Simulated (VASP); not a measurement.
LaAs in VASP 6.6.1, single-point calculation

INCAR

```
NBANDS = 15
LCHARG = .FALSE.
ISIF = 2
LREAL = .FALSE.
LASPH = .TRUE.
EDIFF = 1E-7
GGA = PE
SIGMA = 0.02
LWAVE = .FALSE.
IBRION = -1
PREC = Accurate
ADDGRID = .TRUE.
NSW = 0
ENCUT = 250
NELM = 120
ISMEAR = -1
```

KPOINTS

```
KPOINTS created by Atomic Simulation Environment
0
Gamma
8 8 8
0 0 0
```

POSCAR

```
La As
 1.0000000000000000
    -0.0000000000000000    3.1020285084932606    3.1020285084932606
     3.1020285084932606    0.0000000000000000    3.1020285084932606
     3.1020285084932606    3.1020285084932606   -0.0000000000000000
 La  As
   1   1
Cartesian
  3.1020285084932602  3.1020285084932602  3.1020285084932602
 -0.0000000000000000  0.0000000000000000 -0.0000000000000000
```

The recommended PBE PAW datasets give the neutral cell 16 valence electrons.

Command

```
mpirun -np 1 vasp_std
```

OSZICAR

```
N       E                     dE             d eps       ncg     rms          rms(c)
DAV:   1     0.977929172985E+02    0.97793E+02   -0.38960E+03   870   0.716E+02
DAV:   2    -0.381693293034E+01   -0.10161E+03   -0.95137E+02  1029   0.180E+02
DAV:   3    -0.122255630249E+02   -0.84086E+01   -0.81222E+01  1273   0.647E+01
DAV:   4    -0.128859686287E+02   -0.66041E+00   -0.65975E+00  1435   0.138E+01
DAV:   5    -0.129019149383E+02   -0.15946E-01   -0.15944E-01  1260   0.199E+00    0.327E+00
DAV:   6    -0.126937428405E+02    0.20817E+00   -0.73796E-01  1441   0.345E+00    0.195E+00
DAV:   7    -0.126896452078E+02    0.40976E-02   -0.85046E-02  1440   0.155E+00    0.893E-01
DAV:   8    -0.126950455704E+02   -0.54004E-02   -0.18966E-02  1521   0.119E+00    0.192E-01
DAV:   9    -0.126950496339E+02   -0.40635E-05   -0.38255E-03  1513   0.566E-01    0.919E-02
DAV:  10    -0.126949809577E+02    0.68676E-04   -0.18924E-04  1213   0.684E-02    0.427E-02
DAV:  11    -0.126949649214E+02    0.16036E-04   -0.20559E-04  1538   0.926E-02    0.767E-03
DAV:  12    -0.126949638760E+02    0.10454E-05   -0.10470E-05  1128   0.142E-02    0.377E-03
DAV:  13    -0.126949636465E+02    0.22947E-06   -0.12577E-06  1551   0.939E-03    0.708E-04
DAV:  14    -0.126949636459E+02    0.60595E-09   -0.11103E-07  1026   0.205E-03
   1 F= -.12694964E+02 E0= -.12694925E+02  d E =-.781129E-04
```

From OUTCAR

```
k-points           NKPTS =     29   k-points in BZ     NKDIM =     29   number of bands    NBANDS=     15

   NELECT =      16.0000    total number of electrons

   dimension x,y,z NGX =    24 NGY =   24 NGZ =   24
   dimension x,y,z NGXF=    48 NGYF=   48 NGZF=   48

  energy-cutoff  :      250.00
  volume of cell :       59.70
      direct lattice vectors                 reciprocal lattice vectors
     0.000000000  3.102028508  3.102028508    -0.161184850  0.161184850  0.161184850
     3.102028508  0.000000000  3.102028508     0.161184850 -0.161184850  0.161184850
     3.102028508  3.102028508  0.000000000     0.161184850  0.161184850 -0.161184850

 k-points in reciprocal lattice and weights: KPOINTS created by Atomic Simulation Env
   0.00000000  0.00000000  0.00000000       0.002
   0.12500000  0.00000000  0.00000000       0.016
   0.25000000  0.00000000  0.00000000       0.016
   0.37500000  0.00000000  0.00000000       0.016
   0.50000000  0.00000000  0.00000000       0.008
   0.12500000  0.12500000  0.00000000       0.012
   0.25000000  0.12500000  0.00000000       0.047
   0.37500000  0.12500000  0.00000000       0.047
   ...

 E-fermi :   5.7810

 k-point     1 :       0.0000    0.0000    0.0000
  band No.  band energies     occupation
      1     -26.3777      2.00000
      2      -9.9334      2.00000
      3      -9.9334      2.00000
      4      -9.9334      2.00000
      5      -4.0240      2.00000
      6       5.8857      0.01056
      7       5.8857      0.01056
      8       5.8857      0.01056
      9       7.4344      0.00000
     10       7.4344      0.00000
     11       7.4344      0.00000
     12       8.1118      0.00000
     13       8.2731      0.00000
     14       8.2731      0.00000
     15       8.5825      0.00000

 k-point     2 :       0.1250    0.0000    0.0000
  band No.  band energies     occupation
      1     -26.3729      2.00000
      2     -10.0206      2.00000
      3      -9.9382      2.00000
      4      -9.9382      2.00000
      5      -3.8523      2.00000
      6       5.1428      2.00000
      7       5.4576      2.00000
      8       5.4576      2.00000
      9       7.4249      0.00000
     10       7.6190      0.00000
     11       7.6190      0.00000
     12       8.2867      0.00000
     13       8.3851      0.00000
     14       8.3851      0.00000
     15       8.5842      0.00000

 k-point     3 :       0.2500    0.0000    0.0000
  band No.  band energies     occupation
      1     -26.3613      2.00000
      2     -10.2175      2.00000
      3      -9.9496      2.00000
      4      -9.9496      2.00000
      5      -3.4323      2.00000
      6       3.9486      2.00000
      7       4.7767      2.00000
      8       4.7767      2.00000
      9       7.5217      0.00000
     10       7.9802      0.00000
     11       7.9802      0.00000
     12       8.4482      0.00000
     13       8.4482      0.00000
     14       8.4596      0.00000
     15       8.5883      0.00000

 ...

  Total       -0.1948900     -0.1948900     -0.1948900     -0.0000000      0.0000000     -0.0000000
  in kB       -5.2303755     -5.2303755     -5.2303755     -0.0000000      0.0000000     -0.0000000
  external PRESSURE =      -5.2303755 kB  Pullay stress =       0.0000000 kB

 POSITION                                       TOTAL-FORCE (eV/Angst)
 -----------------------------------------------------------------------------------
      3.10203      3.10203      3.10203         0.000000      0.000000      0.000000
      0.00000      0.00000      0.00000        -0.000000     -0.000000     -0.000000
 -----------------------------------------------------------------------------------
    total drift:                                0.000000     -0.000000      0.000000

  FREE ENERGIE OF THE ION-ELECTRON SYSTEM (eV)
  ---------------------------------------------------
  free  energy   TOTEN  =       -12.6949636459 eV

  energy  without entropy=      -12.6948855330  energy(sigma->0) =      -12.69492459
```

It converged. Results: gap between bands v and c on the k mesh -0.19 eV (bands overlap: a metal); least direct gap on the k mesh 0.13 eV; pressure -0.5 GPa. Band v is the last that the valence electrons fill when counted band by band, and c is the next.

On sound settings PBE gives a gap of -0.18 eV on its mesh and a pressure of -0.3 GPa for the intended cell.

The run took about 14 s on one core of a shared host (Intel Xeon Platinum 8488C) and held 0.2 GiB at most.
